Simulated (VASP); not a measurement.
Y3Sn: single point with PBEsol

Crystal: Y3Sn.

```
Y Sn
1.0
     5.18811    0.00000    0.00000
     2.59405    4.49303    0.00000
     2.59405    1.49768    4.23607
Y Sn
3 1
Direct
  0.00000 0.00000 0.00000
  0.25000 0.25000 0.25000
  0.75000 0.75000 0.75000
  0.50000 0.50000 0.50000
```

The cell comes from a database or a generator and needn't be the stable form of this composition.

```json
{
 "Program": "VASP 6.6.1",
 "Task": "single point",
 "Functional": "PBEsol",
 "Potentials or basis": "VASP PAW PBE potentials, release 64 (Y_sv, Sn_d)",
 "Cutoff": "520 eV",
 "k mesh": "3 × 3 × 3",
 "Occupations": "methfessel-paxton, width 0.1 eV",
 "Spin": "no spin polarisation"
}
```

The pressure is 4.8 GPa and the band gap on the k mesh is none (metal or under the smearing width).

Levels at points of the mesh, in eV from the Fermi level:
| k point | band 19 | band 20 | band 21 | band 22 | band 23 | band 24 | band 25 | band 26 | band 27 | band 28 |
| --- | --- | --- | --- | --- | --- | --- | --- | --- | --- | --- |
| (0.00, 0.00, 0.00) | -2.24 | -2.24 | -2.24 | -1.50 | -1.50 | 0.25 | 0.62 | 0.62 | 0.62 | 3.85 |

Wall time 24 s on 1 thread of Intel(R) Xeon(R) Platinum 8488C (Sapphire Rapids), on a shared host, peak memory 0.24 GiB.

Caveat: the k mesh is coarse (spacing up to 0.49 Å⁻¹), so the values aren't converged; the PAW data sets were made with another functional, which shifts forces and pressure a little.
